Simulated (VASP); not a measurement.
# ZnCo2 (P-3m1) in VASP: single point with PBEsol

Aim: the single point of ZnCo2 with PBEsol.

Program: VASP 6.6.1. These are calculated values, not measurements. Logs are shortened: lines on timing, memory, paths and dates and some standing lists are left out, and cuts for length are marked.

### 1 The cell of the first run

The structure is trigonal, space group P-3m1 (No. 164). Conventional cell: a = 2.570 Å, b = 2.570 Å, c = 6.207 Å, α = 90.00°, β = 90.00°, γ = 120.00°. Zn (site symmetry -3m) has 6 Zn at 2.57 Å and 6 Co at 2.61 Å within 3.4 Å. Within 3.2 Å of Co (site symmetry 3m) lie 9 Co at 2.41 to 2.57 Å and 3 Zn at 2.61 Å.

### 2 Single point, PBEsol, collinear spin, antiferromagnetic start

File INCAR:

```
SYSTEM = ZnCo2
  ALGO = Normal
  EDIFF = 1E-6
  ENCUT = 600
  GGA = PS
  GGA_COMPAT = .FALSE.
  ISIF = 2
  ISMEAR = -1
  ISPIN = 2
  LASPH = .TRUE.
  LCHARG = .TRUE.
  LELF = .TRUE.
  LMAXMIX = 4
  LORBIT = 11
  LREAL = .FALSE.
  LVHAR = .TRUE.
  LWAVE = .FALSE.
  MAGMOM = 0 2.5 -2.5
  NBANDS = 26
  NELM = 200
  PREC = Accurate
  SIGMA = 0.1
```

File KPOINTS:

```
k-points
0
G
  6 6 3
  0 0 0
```

File POSCAR:

```
ZnCo2
1.0
    2.5695400000      0.0000000000      0.0000000000
   -1.2847700000      2.2252900000      0.0000000000
    0.0000000000      0.0000000000      6.2070700000
Zn Co
1 2
Direct
    0.0000000000      0.0000000000      0.0000000000
    0.3333333333      0.6666666667      0.6532700000
    0.6666666667      0.3333333333      0.3467300000
```

Potentials or basis: VASP PAW PBE potentials, release 64 (Zn, Co).

Command:

```bash
$ cat potpaw_PBE.64/Zn/POTCAR potpaw_PBE.64/Co/POTCAR > POTCAR
$ mpirun -np 1 vasp_std > vasp.out
```

OUTCAR:

```text
SYSTEM = ZnCo2
   EDIFF = 1E-6
   ENCUT = 600
   GGA = PS
   ISIF = 2
   ISMEAR = -1
   ISPIN = 2
   LASPH = .TRUE.
   LORBIT = 11
   LREAL = .FALSE.
   NELM = 200
   PREC = Accurate

 ion  position               nearest neighbor table
   1  0.000  0.000  0.000-   2 2.61   3 2.61   3 2.61   2 2.61   3 2.61   2 2.61
   2  0.333  0.667  0.653-   3 2.41   3 2.41   3 2.41   1 2.61   1 2.61   1 2.61
   3  0.667  0.333  0.347-   2 2.41   2 2.41   2 2.41   1 2.61   1 2.61   1 2.61

  LATTYP: Found a hexagonal cell.
 ALAT       =     2.5695400000
 C/A-ratio  =     2.4156347050

  Lattice vectors:

 A1 = (   2.5695400000,   0.0000000000,   0.0000000000)
 A2 = (  -1.2847700000,   2.2252900000,   0.0000000000)
 A3 = (   0.0000000000,   0.0000000000,   6.2070700000)

Analysis of symmetry for initial positions (statically):
=====================================================================
 Subroutine PRICEL returns:
 Original cell was already a primitive cell.

 Routine SETGRP: Setting up the symmetry group for a
 hexagonal supercell.

 Subroutine GETGRP returns: Found 12 space group operations
 (whereof 12 operations were pure point group operations)
 out of a pool of 24 trial point group operations.

The static configuration has the point symmetry D_3d.

Analysis of symmetry for dynamics (positions and initial velocities):
=====================================================================
 Subroutine PRICEL returns:
 Original cell was already a primitive cell.

 Routine SETGRP: Setting up the symmetry group for a
 hexagonal supercell.

 Subroutine GETGRP returns: Found 12 space group operations
 (whereof 12 operations were pure point group operations)
 out of a pool of 24 trial point group operations.

The dynamic configuration has the point symmetry D_3d.

Analysis of structural, dynamic, and magnetic symmetry:
=====================================================================
 Subroutine PRICEL returns:
 Original cell was already a primitive cell.

 Routine SETGRP: Setting up the symmetry group for a
 hexagonal supercell.

 Subroutine GETGRP returns: Found 12 space group operations
 (whereof 12 operations were pure point group operations)
 out of a pool of 24 trial point group operations.

The overall configuration has the point symmetry D_3d.

 Subroutine INISYM returns: Found 12 space group operations
 (whereof 12 operations are pure point group operations),
 and found     1 'primitive' translations

----------------------------------------------------------------------------------------

                                     Primitive cell

  volume of cell :      35.4919

  direct lattice vectors                    reciprocal lattice vectors
     2.569540000  0.000000000  0.000000000     0.389174716  0.224689816  0.000000000
    -1.284770000  2.225290000  0.000000000     0.000000000  0.449379631  0.000000000
     0.000000000  0.000000000  6.207070000     0.000000000  0.000000000  0.161106609

  length of vectors
     2.569540000  2.569542671  6.207070000     0.449380099  0.449379631  0.161106609

  position of ions in fractional coordinates (direct lattice)
     0.000000000  0.000000000  0.000000000
     0.333333333  0.666666667  0.653270000
     0.666666667  0.333333333  0.346730000

  ion indices of the primitive-cell ions
   primitive index   ion index
                 1           1
                 2           2
                 3           3

----------------------------------------------------------------------------------------

 KPOINTS: k-points

Automatic generation of k-mesh.
 Grid dimensions read from file:
 generate k-points for:    6    6    3

 Generating k-lattice:

  Cartesian coordinates                     Fractional coordinates (reciprocal lattice)
     0.064862453  0.037448303  0.000000000     0.166666667  0.000000000  0.000000000
     0.000000000  0.074896605  0.000000000     0.000000000  0.166666667  0.000000000
     0.000000000  0.000000000  0.053702203     0.000000000  0.000000000  0.333333333

  Length of vectors
     0.074896683  0.074896605  0.053702203

  Shift w.r.t. Gamma in fractional coordinates (k-lattice)
     0.000000000  0.000000000  0.000000000

 Subroutine IBZKPT returns following result:
 ===========================================

 Found     17 irreducible k-points:

 Following reciprocal coordinates:
            Coordinates               Weight
  0.000000  0.000000  0.000000      1.000000
  0.166667 -0.000000  0.000000      6.000000
  0.333333 -0.000000  0.000000      6.000000
  0.500000  0.000000  0.000000      3.000000
  0.166667  0.166667  0.000000      6.000000
  0.333333  0.166667  0.000000     12.000000
[... 9 lines left out ...]
 -0.166667  0.500000  0.333333     12.000000
  0.333333  0.333333  0.333333      4.000000
   k-points           NKPTS =     17   k-points in BZ     NKDIM =     17   number of bands    NBANDS=     26
   number of dos      NEDOS =    301   number of ions     NIONS =      3
   total plane-waves  NPLWV =  28800
   dimension x,y,z NGX =    24 NGY =   24 NGZ =   50
   dimension x,y,z NGXF=    48 NGYF=   48 NGZF=  100
   ions per type =               1   2
   NGX,Y,Z   is equivalent  to a cutoff of  15.53, 15.53, 13.39 a.u.
   NGXF,Y,Z  is equivalent  to a cutoff of  31.06, 31.06, 26.78 a.u.
 SYSTEM =  ZnCo2
   PREC   = accura    normal or accurate (medium, high low for compatibility)
   ISTART =      0    job   : 0-new  1-cont  2-samecut
   ICHARG =      2    charge: 1-file 2-atom 10-const
   ISPIN  =      2    spin polarized calculation?
   LNONCOLLINEAR =      F non collinear calculations
   LSORBIT =      F    spin-orbit coupling
   LASPH  =      T    aspherical Exc in radial PAW
   ENCUT  =  600.0 eV  44.10 Ry    6.64 a.u.   5.13  5.13 12.40*2*pi/ulx,y,z
   NELM   =    200;   NELMIN=  2; NELMDL= -5     # of ELM steps
   EDIFF  = 0.1E-05   stopping-criterion for ELM
   LREAL  =      F    real-space projection
   EDIFFG = 0.1E-04   stopping-criterion for IOM
   NSW    =      0    number of steps for IOM
   IBRION =     -1    ionic relax: 0-MD 1-quasi-New 2-CG
   NFREE  =      0    steps in history (QN), initial steepest desc. (CG)
   ISIF   =      2    stress and relaxation
   ISYM   =      2    0-nonsym 1-usesym 2-fastsym
   POTIM  = 0.5000    time-step for ionic-motion
   TEBEG  =    0.0;   TEEND  =   0.0 temperature during run
   PSTRESS=    0.0 pullay stress
   NELECT =      30.0000    total number of electrons
   NUPDOWN=      -1.0000    fix difference up-down
   EMIN   =  10.00;   EMAX   =-10.00  energy-range for DOS
   EFERMI =   0.00;   METHOD = LEGACY
   ISMEAR =    -1;   SIGMA  =   0.10  broadening in eV -4-tet -1-fermi 0-gaus
   EFERMI_NEDOS =   21; number of points for ismear=-14 and -15
   IALGO  =     38    algorithm
   IMIX   =      4    mixing-type and parameters
     AMIX     =   0.40;   BMIX     =  1.00
     AMIX_MAG =   1.60;   BMIX_MAG =  1.00
  volume/ion in A,a.u.               =      11.83        79.84
  Fermi-wavevector in a.u.,A,eV,Ry     =   1.547886  2.925081 32.598903  2.395952
  Thomas-Fermi vector in A             =   2.652915
   LORBIT       =     11    0 simple, 1 ext, 2 COOP (PROOUT), +10 PAW based schemes
   GGA     = PS    functional components
   LHFCALC =     F    Hartree Fock is set to
   AEXX    =    0.0000 exact exchange contribution
   IVDW    =     0    specifies the selected vdW correction
   LEPSILON=     F    determine dielectric tensor
   LRPA    =     F    only Hartree local field effects (RPA)
 spin polarized calculation
  energy-cutoff  :      600.00
  volume of cell :       35.49
 maximum number of plane-waves:      1195
 NGX is ok and might be reduce to    24
   NGX = 11   NGY = 11   NGZ = 25

 number of electron      30.0000008 magnetization       0.0000000

 number of electron      30.0000008 magnetization      -0.0000000

 Free energy of the ion-electron system (eV)
  ---------------------------------------------------
  ext. energy  EPLUGINS =         0.00000000
  ---------------------------------------------------
  free energy    TOTEN  =       -16.77229108 eV

  energy without entropy =      -16.63961514  energy(sigma->0) =      -16.70595311

 E-fermi :   7.3325     XC(G=0): -13.0730

 val. band max:        7.2831620256   @ k =   0.0000   0.3333   0.3333
 cond. band min:       7.4055607292   @ k =   0.5000   0.0000   0.3333
 fundamental gap:      0.1223987036
 Fermi energy:         7.3324742241

 spin component 1

 k-point     1 :       0.0000    0.0000    0.0000
  band No.  band energies     occupation
      1      -2.7269      1.00000
      2      -0.7365      1.00000
      3      -0.1609      1.00000
      4      -0.1609      1.00000
      5       0.4646      1.00000
      6       0.4646      1.00000
[... 18 lines left out ...]
     25      29.4074      0.00000
     26      29.6281      0.00000
[... 440 lines left out ...]
      3      -0.1787      1.00000
      4      -0.1755      1.00000
      5       0.1838      1.00000
      6       4.0155      1.00000
[... 18 lines left out ...]
     25      20.7064      0.00000
     26      21.7779      0.00000
 Fermi energy:         7.3324742241

 spin component 2

 k-point     1 :       0.0000    0.0000    0.0000
  band No.  band energies     occupation
      1      -2.7269      1.00000
      2      -0.7365      1.00000
      3      -0.1609      1.00000
      4      -0.1609      1.00000
      5       0.4646      1.00000
      6       0.4646      1.00000
[... 18 lines left out ...]
     25      29.4074      0.00000
     26      29.6281      0.00000
[... 441 lines left out ...]
      4      -0.1755      1.00000
      5       0.1838      1.00000
      6       4.0155      1.00000
[... 18 lines left out ...]
     25      20.7064      0.00000
     26      21.7619      0.00000

------------------------ aborting loop because EDIFF is reached ----------------------------------------

  FORCE on cell =-STRESS in cart. coord.  units (eV):
  Direction    XX          YY          ZZ          XY          YZ          ZX
  --------------------------------------------------------------------------------------
  -------------------------------------------------------------------------------------
  Total       -2.6848900     -2.6848974     -2.1143060     -0.0000000      0.0000000      0.0000000
  in kB     -121.2016230   -121.2019589    -95.4442514     -0.0000000      0.0000000      0.0000000
  external PRESSURE =    -112.6159444 kB  Pullay stress =       0.0000000 kB

 VOLUME and BASIS-vectors are now :
 -----------------------------------------------------------------------------
  energy-cutoff  :      600.00
  volume of cell :       35.49
      direct lattice vectors                 reciprocal lattice vectors
     2.569540000  0.000000000  0.000000000     0.389174716  0.224689816  0.000000000
    -1.284770000  2.225290000  0.000000000     0.000000000  0.449379631  0.000000000
     0.000000000  0.000000000  6.207070000     0.000000000  0.000000000  0.161106609

 POSITION                                       TOTAL-FORCE (eV/Angst)
 -----------------------------------------------------------------------------------
      0.00000      0.00000      0.00000        -0.000000      0.000000      0.000000
     -0.00000      1.48353      4.05489        -0.000000     -0.000000      0.188915
      1.28477      0.74176      2.15218         0.000000      0.000000     -0.188915
 -----------------------------------------------------------------------------------
    total drift:                                0.000000      0.000000      0.000000

  FREE ENERGIE OF THE ION-ELECTRON SYSTEM (eV)
  ---------------------------------------------------
  free  energy   TOTEN  =       -16.7722910786 eV

  energy  without entropy=      -16.6396151411  energy(sigma->0) =      -16.70595311

 total charge

# of ion       s       p       d       tot
------------------------------------------
    1        0.613   0.571   9.740  10.924
    2        0.455   0.473   7.271   8.199
    3        0.455   0.473   7.271   8.199
--------------------------------------------------
tot          1.523   1.517  24.281  27.322

 magnetization (x)

# of ion       s       p       d       tot
------------------------------------------
    1        0.000   0.000   0.000   0.000
    2       -0.001  -0.001   1.090   1.087
    3        0.001   0.001  -1.090  -1.087
--------------------------------------------------
tot          0.000   0.000   0.000   0.000
```

Wall time 94 s (1 thread of Intel Xeon 8481C, shared host); peak memory 0.2 GiB.

Results:

```yaml
Free_energy: -16.7723 eV
Pressure: -11.3 GPa
Largest_force: 0.189 eV/Å
Band_gap_on_the_k_mesh: zero (filled and empty bands overlap)
Net_moment: 0.00 μB per cell
Site_moments: Zn +0.00; Co +1.09, -1.09 μB
Valence_electrons_inside_the_program's_atomic_spheres: Zn 10.92; Co 8.20
```

Forces in eV/Å, atoms in the order of the input:
```
Zn   0.000  0.000  0.000
Co   0.000  0.000  0.189
Co   0.000  0.000 -0.189
```

Stress tensor (GPa, compression positive):
```
-12.12   0.00   0.00
  0.00 -12.12   0.00
  0.00   0.00  -9.54
```

Caveat: the k points lie up to 0.47 Å⁻¹ apart, too coarse for converged energies and pressures of a metal; the antiferromagnetic order is the one typed at the start, and another may lie lower; the PAW data sets were made with another functional, which shifts forces and pressure a little.

The gap in the log of VASP goes by the Fermi energy; the results here count the filled bands.